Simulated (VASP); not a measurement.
## PIr2: energy above the lowest point against volume scale, fitted and tested on a withheld row

System: PIr2, 1 P and 2 Ir in the cell, space group Fm-3m. From the study “A VASP study of PIr2 (optB86b-vdW): structure first, properties next”.

Method: optB86b-vdW; plane waves and PAW (P, Ir) (VASP 6.6.1). Settings shared by all rows: PAW datasets (P, Ir), PAW release PBE 64, 7×7×7 k-mesh, ENCUT 400 eV, ISMEAR 0, SIGMA 0.05 eV. Spin-orbit coupling is left out, and with elements this heavy it would split and shift bands near the Fermi level. The k-sampling is coarse for a metal, so the Fermi level, pressures and the shape of the cell carry errors. With an odd electron count and no spin the cell is a metal by construction. No search among competing phases was made, and a listed structure need not be the one stable at ambient conditions. All values are for a static lattice at zero temperature.

Computed values, one withheld:

```csv
volume scale,energy above the lowest point (meV/atom)
0.94,52.40
0.96,22.30
0.98,5.33
1,0.00
1.02,?
1.04,19.11
1.06,41.32
```

**Question.** Choose a law, fit it, and give the withheld energy above the lowest point (volume scale = 1.02).

**Law.** Energy against volume follows the Birch–Murnaghan form, which is a polynomial in the Eulerian strain: third order, a cubic in t = (V/1)^(−2/3) − 1. In symbols, E = c0 + c1 t + c2 t² + c3 t³, with energy above the lowest point in meV/atom.

**Fit.** Least squares on 6 rows gives c0 = 0.0026742, c1 = -2.6759, c2 = 28970.1 and c3 = 15168.1.

```csv
volume scale,t,computed,fit,computed − fit
0.94,0.042113,52.40,52.401,-0.001
0.96,0.027588,22.30,22.297,0.003
0.98,0.01356,5.33,5.331,-0.001
1,0,0.00,0.003,-0.003
1.04,-0.025808,19.11,19.107,0.003
1.06,-0.038101,41.32,41.321,-0.001
```

The slope vanishes at t = 4.62e-5, so the minimum lies at V = 1 × (1 + t)^(−3/2) = 0.9999.

**Prediction.** At volume scale = 1.02, t = -0.013115, so the law predicts 4.986 meV/atom. The computed value is 4.98 meV/atom, within one unit of its last digit of the prediction. The row lies between fitted rows, so this is an interpolation. The miss is of the size of the rounding of the printed values.

Measured cost of this study's runs, whether or not they are used above (VASP, SCF, optB86b-vdW, PIr2, 3 atoms, k-mesh 7×7×7, cutoff 400 eV): 7 runs, 27 to 31 s each, on 2 MPI ranks of AMD EPYC 7R43 (Zen 3), shared host.

[Lines on the potential files, build, host, timing and source positions are cut from VASP's logs without a mark.]

[Logs are printed without paths, hosts, clocks, repeated set-up lines and the standing remarks that a program may print on its own settings, such as how far it seeks lower states.]

[Hosts, paths, dates, database ids (printed as entryN), source tags and the programs' standing remarks are cut or masked in the printed files.]

[A measured line is paired with the nearest computed mode of its activity, which favours agreement.]

[In band tables of VASP the shares of atoms and orbitals are scaled to a sum of 1 inside the atoms' spheres.]
